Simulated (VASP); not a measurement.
# LiGa (Fd-3m) in VASP: electric field gradients with PBEsol

Aim: the electric field gradients of LiGa with PBEsol.

Everything below comes from runs of VASP 6.6.1. Logs are shortened: lines on timing, memory, paths and dates and some standing lists are left out, and cuts for length are marked.

## (1) The cell of the first run

It takes space group Fd-3m (No. 227, cubic). The conventional cell has a = 6.250 Å, b = 6.250 Å, c = 6.250 Å, α = 90.00°, β = 90.00°, γ = 90.00°. Li (site symmetry -43m) has 10 Ga at 2.71 to 3.13 Å and 4 Li at 2.71 Å within 3.6 Å. Ga (site symmetry -43m) has 10 Li at 2.71 to 3.13 Å and 4 Ga at 2.71 Å within 3.6 Å.

## (2) Electric field gradients, PBEsol (15.26 Å³/atom)

The input, INCAR:

```
SYSTEM = LiGa
PREC = Accurate
ENCUT = 520
EDIFF = 1E-8
ISMEAR = -1
SIGMA = 0.05
LREAL = .FALSE.
LASPH = .TRUE.
NELM = 100
ALGO = Normal
ISIF = 2
LWAVE = .FALSE.
LCHARG = .FALSE.
GGA = PS
LEFG = .TRUE.
NBANDS = 24
```

The input, KPOINTS:

```
regular mesh
0
G
  12 12 12
  0 0 0
```

The input, POSCAR:

```
LiGa
1.0
    0.0000000000      3.1250901811      3.1250901811
    3.1250901811      0.0000000000      3.1250901811
    3.1250901811      3.1250901811      0.0000000000
Li Ga
2 2
Direct
    0.0000000000      0.0000000000      0.0000000000
    0.2500000000      0.2500000000      0.2500000000
    0.5000000000      0.5000000000      0.5000000000
    0.7500000000      0.7500000000      0.7500000000
```

Potentials or basis: VASP PAW PBE potentials, release 64 (Li_sv, Ga_d).

Run with:

```bash
$ cat potpaw_PBE.64/Li_sv/POTCAR potpaw_PBE.64/Ga_d/POTCAR > POTCAR
$ mpirun -np 1 vasp_std > vasp.out
```

OUTCAR:

```text
SYSTEM = LiGa
   PREC = Accurate
   ENCUT = 520
   EDIFF = 1E-8
   ISMEAR = -1
   LREAL = .FALSE.
   LASPH = .TRUE.
   NELM = 100
   ISIF = 2
   GGA = PS

 ion  position               nearest neighbor table
   1  0.000  0.000  0.000-   4 2.71   4 2.71   4 2.71   4 2.71
   2  0.250  0.250  0.250-   3 2.71   3 2.71   3 2.71   3 2.71
   3  0.500  0.500  0.500-   2 2.71   4 2.71   2 2.71   2 2.71   2 2.71   4 2.71   4 2.71   4 2.71

   4  0.750  0.750  0.750-   1 2.71   3 2.71   3 2.71   3 2.71   3 2.71   1 2.71   1 2.71   1 2.71

  LATTYP: Found a face centered cubic cell.
 ALAT       =     6.2501803622

  Lattice vectors:

 A1 = (   0.0000000000,   3.1250901811,   3.1250901811)
 A2 = (   3.1250901811,   0.0000000000,   3.1250901811)
 A3 = (   3.1250901811,   3.1250901811,   0.0000000000)

Analysis of symmetry for initial positions (statically):
=====================================================================
 Subroutine PRICEL returns:
 Original cell was already a primitive cell.

 Routine SETGRP: Setting up the symmetry group for a
 face centered cubic supercell.

 Subroutine GETGRP returns: Found 48 space group operations
 (whereof 24 operations were pure point group operations)
 out of a pool of 48 trial point group operations.

The static configuration has the point symmetry T_d .
 The point group associated with its full space group is O_h .

Analysis of symmetry for dynamics (positions and initial velocities):
=====================================================================
 Subroutine PRICEL returns:
 Original cell was already a primitive cell.

 Routine SETGRP: Setting up the symmetry group for a
 face centered cubic supercell.

 Subroutine GETGRP returns: Found 48 space group operations
 (whereof 24 operations were pure point group operations)
 out of a pool of 48 trial point group operations.

The dynamic configuration has the point symmetry T_d .
 The point group associated with its full space group is O_h .

 Subroutine INISYM returns: Found 48 space group operations
 (whereof 24 operations are pure point group operations),
 and found     1 'primitive' translations

----------------------------------------------------------------------------------------

                                     Primitive cell

  volume of cell :      61.0404

  direct lattice vectors                    reciprocal lattice vectors
     0.000000000  3.125090181  3.125090181    -0.159995383  0.159995383  0.159995383
     3.125090181  0.000000000  3.125090181     0.159995383 -0.159995383  0.159995383
     3.125090181  3.125090181  0.000000000     0.159995383  0.159995383 -0.159995383

  length of vectors
     4.419544918  4.419544918  4.419544918     0.277120132  0.277120132  0.277120132

  position of ions in fractional coordinates (direct lattice)
     0.000000000  0.000000000  0.000000000
     0.250000000  0.250000000  0.250000000
     0.500000000  0.500000000  0.500000000
     0.750000000  0.750000000  0.750000000

  ion indices of the primitive-cell ions
   primitive index   ion index
                 1           1
                 2           2
                 3           3
                 4           4

----------------------------------------------------------------------------------------

 KPOINTS: regular mesh

Automatic generation of k-mesh.
 Grid dimensions read from file:
 generate k-points for:   12   12   12

 Generating k-lattice:

  Cartesian coordinates                     Fractional coordinates (reciprocal lattice)
    -0.013332949  0.013332949  0.013332949     0.083333333  0.000000000  0.000000000
     0.013332949 -0.013332949  0.013332949     0.000000000  0.083333333  0.000000000
     0.013332949  0.013332949 -0.013332949     0.000000000  0.000000000  0.083333333

  Length of vectors
     0.023093344  0.023093344  0.023093344

  Shift w.r.t. Gamma in fractional coordinates (k-lattice)
     0.000000000  0.000000000  0.000000000

 Subroutine IBZKPT returns following result:
 ===========================================

 Found     72 irreducible k-points:

 Following reciprocal coordinates:
            Coordinates               Weight
  0.000000  0.000000  0.000000      1.000000
  0.083333  0.000000  0.000000      8.000000
  0.166667  0.000000  0.000000      8.000000
  0.250000  0.000000  0.000000      8.000000
  0.333333  0.000000  0.000000      8.000000
  0.416667  0.000000  0.000000      8.000000
[... 16 lines left out ...]
  0.500000  0.166667  0.000000     24.000000
 -0.416667  0.166667  0.000000     24.000000
 [... further k-points ...]
   k-points           NKPTS =     72   k-points in BZ     NKDIM =     72   number of bands    NBANDS=     24
   number of dos      NEDOS =    301   number of ions     NIONS =      4
   total plane-waves  NPLWV =  46656
   dimension x,y,z NGX =    36 NGY =   36 NGZ =   36
   dimension x,y,z NGXF=    72 NGYF=   72 NGZF=   72
   ions per type =               2   2
   NGX,Y,Z   is equivalent  to a cutoff of  13.54, 13.54, 13.54 a.u.
   NGXF,Y,Z  is equivalent  to a cutoff of  27.08, 27.08, 27.08 a.u.
 SYSTEM =  LiGa
   PREC   = accura    normal or accurate (medium, high low for compatibility)
   ISTART =      0    job   : 0-new  1-cont  2-samecut
   ICHARG =      2    charge: 1-file 2-atom 10-const
   ISPIN  =      1    spin polarized calculation?
   LNONCOLLINEAR =      F non collinear calculations
   LSORBIT =      F    spin-orbit coupling
   LASPH  =      T    aspherical Exc in radial PAW
   ENCUT  =  520.0 eV  38.22 Ry    6.18 a.u.   8.22  8.22  8.22*2*pi/ulx,y,z
   NELM   =    100;   NELMIN=  2; NELMDL= -5     # of ELM steps
   EDIFF  = 0.1E-07   stopping-criterion for ELM
   LREAL  =      F    real-space projection
   EDIFFG = 0.1E-06   stopping-criterion for IOM
   NSW    =      0    number of steps for IOM
   IBRION =     -1    ionic relax: 0-MD 1-quasi-New 2-CG
   NFREE  =      0    steps in history (QN), initial steepest desc. (CG)
   ISIF   =      2    stress and relaxation
   ISYM   =      2    0-nonsym 1-usesym 2-fastsym
   POTIM  = 0.5000    time-step for ionic-motion
   TEBEG  =    0.0;   TEEND  =   0.0 temperature during run
   PSTRESS=    0.0 pullay stress
   NELECT =      32.0000    total number of electrons
   NUPDOWN=      -1.0000    fix difference up-down
   EMIN   =  10.00;   EMAX   =-10.00  energy-range for DOS
   EFERMI =   0.00;   METHOD = LEGACY
   ISMEAR =    -1;   SIGMA  =   0.05  broadening in eV -4-tet -1-fermi 0-gaus
   EFERMI_NEDOS =   21; number of points for ismear=-14 and -15
   IALGO  =     38    algorithm
   IMIX   =      4    mixing-type and parameters
     AMIX     =   0.40;   BMIX     =  1.00
     AMIX_MAG =   1.60;   BMIX_MAG =  1.00
  volume/ion in A,a.u.               =      15.26       102.98
  Fermi-wavevector in a.u.,A,eV,Ry     =   1.320035  2.494505 23.708066  1.742494
  Thomas-Fermi vector in A             =   2.449891
   LORBIT       =      0    0 simple, 1 ext, 2 COOP (PROOUT), +10 PAW based schemes
   GGA     = PS    functional components
   LHFCALC =     F    Hartree Fock is set to
   AEXX    =    0.0000 exact exchange contribution
   IVDW    =     0    specifies the selected vdW correction
   LEPSILON=     F    determine dielectric tensor
   LRPA    =     F    only Hartree local field effects (RPA)
 non-spin polarized calculation
  energy-cutoff  :      520.00
  volume of cell :       61.04
 maximum number of plane-waves:      1676
 NGX is ok and might be reduce to    36
   NGX = 17   NGY = 17   NGZ = 17

 number of electron      32.0000002 magnetization

 Free energy of the ion-electron system (eV)
  ---------------------------------------------------
  ext. energy  EPLUGINS =         0.00000000
  ---------------------------------------------------
  free energy    TOTEN  =       -11.99387158 eV

  energy without entropy =      -11.98850004  energy(sigma->0) =      -11.99118581

 E-fermi :   5.1117     XC(G=0): -10.0775

 val. band max:        5.0972914781   @ k =   0.3333   0.0000   0.0000
 cond. band min:       5.1130584496   @ k =   0.5000   0.4167   0.0000
 fundamental gap:      0.0157669715
 Fermi energy:         5.1117090761

 k-point     1 :       0.0000    0.0000    0.0000
  band No.  band energies     occupation
      1     -41.5533      2.00000
      2     -41.5046      2.00000
      3     -10.3757      2.00000
      4     -10.3757      2.00000
      5     -10.3757      2.00000
      6     -10.3535      2.00000
[... 637 lines left out ...]
     23      12.3220      0.00000
     24      15.0161      0.00000

 [... further k-points ...]
[... 5 lines left out ...]
  --------------------------------------------------------------------------------------
  -------------------------------------------------------------------------------------
  Total       -0.7439264     -0.7439264     -0.7439264      0.0000000     -0.0000000      0.0000000
  in kB      -19.5264310    -19.5264310    -19.5264310      0.0000000     -0.0000000      0.0000000
  external PRESSURE =     -19.5264310 kB  Pullay stress =       0.0000000 kB

 VOLUME and BASIS-vectors are now :
 -----------------------------------------------------------------------------
  energy-cutoff  :      520.00
  volume of cell :       61.04
      direct lattice vectors                 reciprocal lattice vectors
     0.000000000  3.125090181  3.125090181    -0.159995383  0.159995383  0.159995383
     3.125090181  0.000000000  3.125090181     0.159995383 -0.159995383  0.159995383
     3.125090181  3.125090181  0.000000000     0.159995383  0.159995383 -0.159995383

 POSITION                                       TOTAL-FORCE (eV/Angst)
 -----------------------------------------------------------------------------------
      0.00000      0.00000      0.00000         0.000000     -0.000000     -0.000000
      1.56255      1.56255      1.56255        -0.000000      0.000000      0.000000
      3.12509      3.12509      3.12509         0.000000      0.000000      0.000000
      4.68764      4.68764      4.68764        -0.000000     -0.000000     -0.000000
 -----------------------------------------------------------------------------------
    total drift:                                0.000000      0.000000      0.000000

  FREE ENERGIE OF THE ION-ELECTRON SYSTEM (eV)
  ---------------------------------------------------
  free  energy   TOTEN  =       -11.9938715835 eV

  energy  without entropy=      -11.9885000417  energy(sigma->0) =      -11.99118581

 Electric field gradients (V/A^2)
---------------------------------------------------------------------
 ion       V_xx      V_yy      V_zz      V_xy      V_xz      V_yz
---------------------------------------------------------------------
   1       0.000    -0.000    -0.000    -0.004    -0.004    -0.004
   2      -0.000    -0.000    -0.000    -0.004    -0.004    -0.004
   3      -0.000    -0.000     0.000     0.003     0.003     0.003
   4      -0.000    -0.000     0.000     0.003     0.003     0.003
---------------------------------------------------------------------

 Electric field gradients after diagonalization (V/A^2)
 (convention: |V_zz| > |V_xx| > |V_yy|)
----------------------------------------------------------------------
 ion       V_xx      V_yy      V_zz     asymmetry (V_yy - V_xx)/ V_zz
----------------------------------------------------------------------
   1       0.004     0.004    -0.008       0.000
   2       0.004     0.004    -0.008       0.000
   3      -0.003    -0.003     0.005       0.000
   4      -0.003    -0.003     0.005       0.000
----------------------------------------------------------------------

           NMR quadrupolar parameters

 Cq : quadrupolar parameter    Cq=e*Q*V_zz/h
 eta: asymmetry parameters     (V_yy - V_xx)/ V_zz
 Q  : nuclear electric quadrupole moment in mb (millibarn)
----------------------------------------------------------------------
 ion       Cq(MHz)       eta       Q (mb)
----------------------------------------------------------------------
   1      -0.000       0.000       1.000
   2      -0.000       0.000       1.000
   3       0.000       0.000       1.000
   4       0.000       0.000       1.000
----------------------------------------------------------------------
```

Run time: 1.9 min. Hardware: 1 thread of Intel Xeon Platinum 8259CL at 2.50GHz (Skylake/Cascade Lake), shared host; peak memory 0.25 GiB.

What came out:

* Free energy: -11.9939 eV
* Band gap on the k mesh: zero (bands 16 and 17 overlap by 0.66 eV)
* Largest electric field gradient by atom: under 0.05 V/Å² on every atom

Caveat: the cutoff is under 1.25 times the usual one of these potentials, so pressure, stress and relaxed cells hold a basis-set (Pulay) error; the PAW data sets were made with another functional, which shifts forces and pressure a little.
